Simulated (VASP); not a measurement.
# MnO2 (P-3m1) in VASP: single point with LDA+U

Aim: the single point of MnO2 with LDA+U.

Program: VASP 6.6.1. These are calculated values, not measurements. Logs are shortened: lines on timing, memory, paths and dates and some standing lists are left out, and cuts for length are marked.

**1. The cell of the first run**

Symmetry: P-3m1, No. 164, trigonal system. The conventional cell has a = 2.857 Å, b = 2.857 Å, c = 4.601 Å, α = 90.00°, β = 90.00°, γ = 120.00°. Mn (site symmetry -3m) has 6 O at 1.90 Å within 2.5 Å. O (site symmetry 3m) has 3 Mn at 1.90 Å and 3 O at 2.51 Å within 2.6 Å.

**2. Single point, LDA+U, collinear spin, antiferromagnetic start**

INCAR reads:

```
SYSTEM = MnO2
ALGO = Normal ; EDIFF = 1E-7
ENCUT = 520 ; GGA = CA
ISIF = 2 ; ISMEAR = -1
ISPIN = 2 ; LASPH = .TRUE.
LCHARG = .TRUE. ; LDAU = .TRUE.
LDAUJ = 0 0 ; LDAUL = 2 -1
LDAUPRINT = 1 ; LDAUTYPE = 2
LDAUU = 4 0 ; LELF = .TRUE.
LMAXMIX = 4 ; LORBIT = 11
LREAL = .FALSE. ; LVHAR = .TRUE.
LWAVE = .FALSE. ; MAGMOM = 3.02 -3.02 -0.1 0.1 -0.1 0.1
NBANDS = 38 ; NELM = 150
PREC = Accurate ; SIGMA = 0.02
```

KPOINTS reads:

```
k-points
0
G
  12 12 4
  0 0 0
```

POSCAR reads:

```
MnO2
1.0
    2.8565781804      0.0000000000      0.0000000000
   -1.4282890902      2.4738692722      0.0000000000
    0.0000000000      0.0000000000      9.2027481178
Mn O
2 4
Direct
    0.0000000000      0.0000000000      0.2500000000
    0.0000000000      0.0000000000      0.7500000000
    0.6666666700      0.3333333300      0.1468537150
    0.6666666700      0.3333333300      0.6468537150
    0.3333333300      0.6666666700      0.3531462850
    0.3333333300      0.6666666700      0.8531462850
```

Potentials or basis: VASP PAW LDA potentials, release 64 (Mn_pv, O).

On the command line:

```
> cat potpaw_LDA.64/Mn_pv/POTCAR potpaw_LDA.64/O/POTCAR > POTCAR
> mpirun -np 1 vasp_std > vasp.out
```

OUTCAR:

```text
SYSTEM = MnO2
   EDIFF = 1E-7
   ENCUT = 520
   GGA = CA
   ISIF = 2
   ISMEAR = -1
   ISPIN = 2
   LASPH = .TRUE.
   LORBIT = 11
   LREAL = .FALSE.
   NELM = 150
   PREC = Accurate

 ion  position               nearest neighbor table
   1  0.000  0.000  0.250-   3 1.90   5 1.90   3 1.90   5 1.90   3 1.90   5 1.90
   2  0.000  0.000  0.750-   4 1.90   6 1.90   4 1.90   6 1.90   4 1.90   6 1.90
   3  0.667  0.333  0.147-   1 1.90   1 1.90   1 1.90
   4  0.667  0.333  0.647-   2 1.90   2 1.90   2 1.90
   5  0.333  0.667  0.353-   1 1.90   1 1.90   1 1.90
   6  0.333  0.667  0.853-   2 1.90   2 1.90   2 1.90

  LATTYP: Found a hexagonal cell.
 ALAT       =     2.8565781804
 C/A-ratio  =     3.2215985479

  Lattice vectors:

 A1 = (   2.8565781804,   0.0000000000,   0.0000000000)
 A2 = (  -1.4282890902,   2.4738692722,   0.0000000000)
 A3 = (   0.0000000000,   0.0000000000,   9.2027481178)

Analysis of symmetry for initial positions (statically):
=====================================================================
 Subroutine PRICEL returns following result:

  LATTYP: Found a hexagonal cell.
 ALAT       =     2.8565781804
 C/A-ratio  =     1.6107992739
[... 12 lines left out ...]
 Subroutine GETGRP returns: Found 12 space group operations
 (whereof 12 operations were pure point group operations)
 out of a pool of 24 trial point group operations.

The static configuration has the point symmetry D_3d.

Analysis of symmetry for dynamics (positions and initial velocities):
=====================================================================
 Subroutine PRICEL returns following result:

  LATTYP: Found a hexagonal cell.
 ALAT       =     2.8565781804
 C/A-ratio  =     1.6107992739
[... 12 lines left out ...]
 Subroutine GETGRP returns: Found 12 space group operations
 (whereof 12 operations were pure point group operations)
 out of a pool of 24 trial point group operations.

The dynamic configuration has the point symmetry D_3d.

Analysis of structural, dynamic, and magnetic symmetry:
=====================================================================
 Subroutine PRICEL returns following result:

  LATTYP: Found a hexagonal cell.
 ALAT       =     2.8565781804
 C/A-ratio  =     1.6107992739
[... 12 lines left out ...]
 Subroutine GETGRP returns: Found 12 space group operations
 (whereof 12 operations were pure point group operations)
 out of a pool of 24 trial point group operations.

The overall configuration has the point symmetry D_3d.

 Subroutine INISYM returns: Found 12 space group operations
 (whereof 12 operations are pure point group operations),
 and found     2 'primitive' translations

----------------------------------------------------------------------------------------

                                     Primitive cell

  volume of cell :      32.5170

  direct lattice vectors                    reciprocal lattice vectors
     2.856578180  0.000000000  0.000000000     0.350069187  0.202112539  0.000000000
    -1.428289090  2.473869272  0.000000000     0.000000000  0.404225078  0.000000000
     0.000000000  0.000000000  4.601374059     0.000000000  0.000000000  0.217326387

  length of vectors
     2.856578180  2.856578180  4.601374059     0.404225078  0.404225078  0.217326387
[... 150 lines left out ...]
  o =  0.0952  v =  0.0000  0.0000  0.0000  0.0000  0.0000 -0.7349  0.0000  0.0000 -0.6782  0.0000      0.0000  0.0000  0.0000  0.0000  0.0000  0.0000  0.0000  0.0000  0.0000  0.0000
  o =  0.0952  v =  0.0000  0.0000  0.0000  0.0000  0.0000 -0.0000 -0.6782 -0.0000 -0.0000 -0.7349      0.0000  0.0000  0.0000  0.0000  0.0000  0.0000  0.0000  0.0000  0.0000  0.0000
  o =  0.3338  v =  0.0000  0.0000  0.0000  0.0000  0.0000  0.6782  0.0000  0.0000 -0.7349  0.0000      0.0000  0.0000  0.0000  0.0000  0.0000  0.0000  0.0000  0.0000  0.0000  0.0000
  o =  0.3338  v =  0.0000  0.0000  0.0000  0.0000  0.0000  0.0000 -0.7349  0.0000  0.0000  0.6782      0.0000  0.0000  0.0000  0.0000  0.0000  0.0000  0.0000  0.0000  0.0000  0.0000
  o =  0.5498  v = -0.6443  0.0000 -0.0000  0.7648  0.0000  0.0000  0.0000  0.0000  0.0000  0.0000      0.0000  0.0000  0.0000  0.0000  0.0000  0.0000  0.0000  0.0000  0.0000  0.0000
  o =  0.5498  v =  0.0000 -0.7648 -0.0000 -0.0000  0.6443  0.0000  0.0000  0.0000  0.0000  0.0000      0.0000  0.0000  0.0000  0.0000  0.0000  0.0000  0.0000  0.0000  0.0000  0.0000
  o =  0.9613  v =  0.0000  0.0000 -1.0000 -0.0000  0.0000  0.0000  0.0000  0.0000  0.0000  0.0000      0.0000  0.0000  0.0000  0.0000  0.0000  0.0000  0.0000  0.0000  0.0000  0.0000
  o =  0.9626  v = -0.7648  0.0000  0.0000 -0.6443 -0.0000  0.0000  0.0000  0.0000  0.0000  0.0000      0.0000  0.0000  0.0000  0.0000  0.0000  0.0000  0.0000  0.0000  0.0000  0.0000
  o =  0.9626  v =  0.0000  0.6443  0.0000 -0.0000  0.7648  0.0000  0.0000  0.0000  0.0000  0.0000      0.0000  0.0000  0.0000  0.0000  0.0000  0.0000  0.0000  0.0000  0.0000  0.0000

atom =   2  type =  1  l = 2

 onsite density matrix

spin component  1

  0.2049  0.0000  0.0000 -0.1189  0.0000
  0.0000  0.2240 -0.0000 -0.0000 -0.1189
  0.0000 -0.0000  0.0916 -0.0000  0.0000
 -0.1189 -0.0000 -0.0000  0.2240  0.0000
  0.0000 -0.1189  0.0000  0.0000  0.2049

spin component  2

  0.7912 -0.0000 -0.0000  0.2034  0.0000
 -0.0000  0.7212  0.0000 -0.0000  0.2034
 -0.0000  0.0000  0.9613  0.0000  0.0000
  0.2034 -0.0000  0.0000  0.7212 -0.0000
  0.0000  0.2034  0.0000 -0.0000  0.7912

 occupancies and eigenvectors

  o =  0.0916  v = -0.0000 -0.0000  1.0000 -0.0000 -0.0000  0.0000  0.0000  0.0000  0.0000  0.0000      0.0000  0.0000  0.0000  0.0000  0.0000  0.0000  0.0000  0.0000  0.0000  0.0000
  o =  0.0952  v = -0.7349  0.0000  0.0000 -0.6782  0.0000  0.0000  0.0000  0.0000  0.0000  0.0000      0.0000  0.0000  0.0000  0.0000  0.0000  0.0000  0.0000  0.0000  0.0000  0.0000
  o =  0.0952  v = -0.0000 -0.6782 -0.0000 -0.0000 -0.7349  0.0000  0.0000  0.0000  0.0000  0.0000      0.0000  0.0000  0.0000  0.0000  0.0000  0.0000  0.0000  0.0000  0.0000  0.0000
  o =  0.3338  v =  0.6782  0.0000  0.0000 -0.7349  0.0000  0.0000  0.0000  0.0000  0.0000  0.0000      0.0000  0.0000  0.0000  0.0000  0.0000  0.0000  0.0000  0.0000  0.0000  0.0000
  o =  0.3338  v =  0.0000 -0.7349  0.0000  0.0000  0.6782  0.0000  0.0000  0.0000  0.0000  0.0000      0.0000  0.0000  0.0000  0.0000  0.0000  0.0000  0.0000  0.0000  0.0000  0.0000
  o =  0.5498  v =  0.0000  0.0000  0.0000  0.0000  0.0000  0.6443  0.0000  0.0000 -0.7648 -0.0000      0.0000  0.0000  0.0000  0.0000  0.0000  0.0000  0.0000  0.0000  0.0000  0.0000
  o =  0.5498  v =  0.0000  0.0000  0.0000  0.0000  0.0000  0.0000 -0.7648 -0.0000 -0.0000  0.6443      0.0000  0.0000  0.0000  0.0000  0.0000  0.0000  0.0000  0.0000  0.0000  0.0000
  o =  0.9613  v =  0.0000  0.0000  0.0000  0.0000  0.0000  0.0000  0.0000 -1.0000 -0.0000  0.0000      0.0000  0.0000  0.0000  0.0000  0.0000  0.0000  0.0000  0.0000  0.0000  0.0000
  o =  0.9626  v =  0.0000  0.0000  0.0000  0.0000  0.0000 -0.7648  0.0000  0.0000 -0.6443 -0.0000      0.0000  0.0000  0.0000  0.0000  0.0000  0.0000  0.0000  0.0000  0.0000  0.0000
  o =  0.9626  v =  0.0000  0.0000  0.0000  0.0000  0.0000  0.0000 -0.6443 -0.0000  0.0000 -0.7648      0.0000  0.0000  0.0000  0.0000  0.0000  0.0000  0.0000  0.0000  0.0000  0.0000

 number of electron      49.9999991 magnetization      -0.0000000

 Free energy of the ion-electron system (eV)
  ---------------------------------------------------
  ext. energy  EPLUGINS =         0.00000000
  ---------------------------------------------------
  free energy    TOTEN  =       -46.68552923 eV

  energy without entropy =      -46.68552923  energy(sigma->0) =      -46.68552923

 E-fermi :   2.7686     XC(G=0): -11.4352

 val. band max:        2.2728576152   @ k =   0.0833   0.0833   0.5000
 cond. band min:       4.4198337962   @ k =   0.0000   0.2500   0.2500
 fundamental gap:      2.1469761809
 Fermi energy:         2.7685833632

 spin component 1

 k-point     1 :       0.0000    0.0000    0.0000
  band No.  band energies     occupation
      1     -47.1492      1.00000
      2     -47.1492      1.00000
      3     -47.1215      1.00000
      4     -44.0686      1.00000
      5     -44.0686      1.00000
      6     -43.9076      1.00000
[... 1913 lines left out ...]
     36      14.5521      0.00000
     37      17.3761      0.00000

 [... further k-points ...]

 [bands above 37 left out]

------------------------ aborting loop because EDIFF is reached ----------------------------------------

  FORCE on cell =-STRESS in cart. coord.  units (eV):
  Direction    XX          YY          ZZ          XY          YZ          ZX
  --------------------------------------------------------------------------------------
  -------------------------------------------------------------------------------------
  Total       -1.0829187     -1.0829187     -1.2323333     -0.0000000      0.0000000      0.0000000
  in kB      -26.6787856    -26.6787856    -30.3597614     -0.0000000      0.0000000      0.0000000
  external PRESSURE =     -27.9057775 kB  Pullay stress =       0.0000000 kB

 VOLUME and BASIS-vectors are now :
 -----------------------------------------------------------------------------
  energy-cutoff  :      520.00
  volume of cell :       65.03
      direct lattice vectors                 reciprocal lattice vectors
     2.856578180  0.000000000  0.000000000     0.350069187  0.202112539  0.000000000
    -1.428289090  2.473869272  0.000000000     0.000000000  0.404225078  0.000000000
     0.000000000  0.000000000  9.202748118     0.000000000  0.000000000  0.108663194

 POSITION                                       TOTAL-FORCE (eV/Angst)
 -----------------------------------------------------------------------------------
      0.00000      0.00000      2.30069        -0.000000      0.000000     -0.000000
      0.00000      0.00000      6.90206        -0.000000      0.000000     -0.000000
      1.42829      0.82462      1.35146        -0.000000     -0.000000      0.202449
      1.42829      0.82462      5.95283         0.000000     -0.000000      0.202449
     -0.00000      1.64925      3.24992         0.000000      0.000000     -0.202449
     -0.00000      1.64925      7.85129        -0.000000      0.000000     -0.202449
 -----------------------------------------------------------------------------------
    total drift:                                0.000000     -0.000000      0.000000

  FREE ENERGIE OF THE ION-ELECTRON SYSTEM (eV)
  ---------------------------------------------------
  free  energy   TOTEN  =       -46.6855292256 eV

  energy  without entropy=      -46.6855292256  energy(sigma->0) =      -46.68552923

 total charge

# of ion       s       p       d       tot
------------------------------------------
    1        0.366   6.485   4.901  11.752
    2        0.366   6.485   4.901  11.752
    3        1.571   3.406   0.000   4.976
    4        1.571   3.406   0.000   4.976
    5        1.571   3.406   0.000   4.976
    6        1.571   3.406   0.000   4.976
--------------------------------------------------
tot          7.014  26.594   9.803  43.410

 magnetization (x)

# of ion       s       p       d       tot
------------------------------------------
    1        0.029   0.037   3.034   3.099
    2       -0.029  -0.037  -3.034  -3.099
    3        0.002  -0.070   0.000  -0.068
    4       -0.002   0.070   0.000   0.068
    5        0.002  -0.070   0.000  -0.068
    6       -0.002   0.070   0.000   0.068
--------------------------------------------------
tot          0.000   0.000   0.000   0.000
```

Wall time 6.9 min (1 thread of Intel Xeon Platinum 8259CL at 2.50GHz (Skylake/Cascade Lake), shared host); peak memory 0.33 GiB.

What came out:

```
Free energy                                           : -46.6855 eV
Pressure                                              : -2.8 GPa
Largest force                                         : 0.202 eV/Å
Band gap on the k mesh                                : 2.15 eV
Net moment                                            : 0.00 μB per cell
Site moments                                          : Mn +3.10, -3.10; O -0.07, +0.07 (each value once) μB
Valence electrons inside the program's atomic spheres : Mn 11.75; O 4.98
```

Forces in eV/Å, atoms in the order of the input:
```
Mn   0.000  0.000  0.000
Mn   0.000  0.000  0.000
O    0.000  0.000  0.202
O    0.000  0.000  0.202
O    0.000  0.000 -0.202
O    0.000  0.000 -0.202
```

Eigenvalues of the final occupation matrices:
| site | spin | trace | eigenvalues |
| --- | --- | --- | --- |
| site 1 d | 1 | 3.99 | 0.55 0.55 0.96 0.96 0.96 |
| site 1 d | 2 | 0.95 | 0.09 0.10 0.10 0.33 0.33 |
| site 2 d | 1 | 0.95 | 0.09 0.10 0.10 0.33 0.33 |
| site 2 d | 2 | 3.99 | 0.55 0.55 0.96 0.96 0.96 |
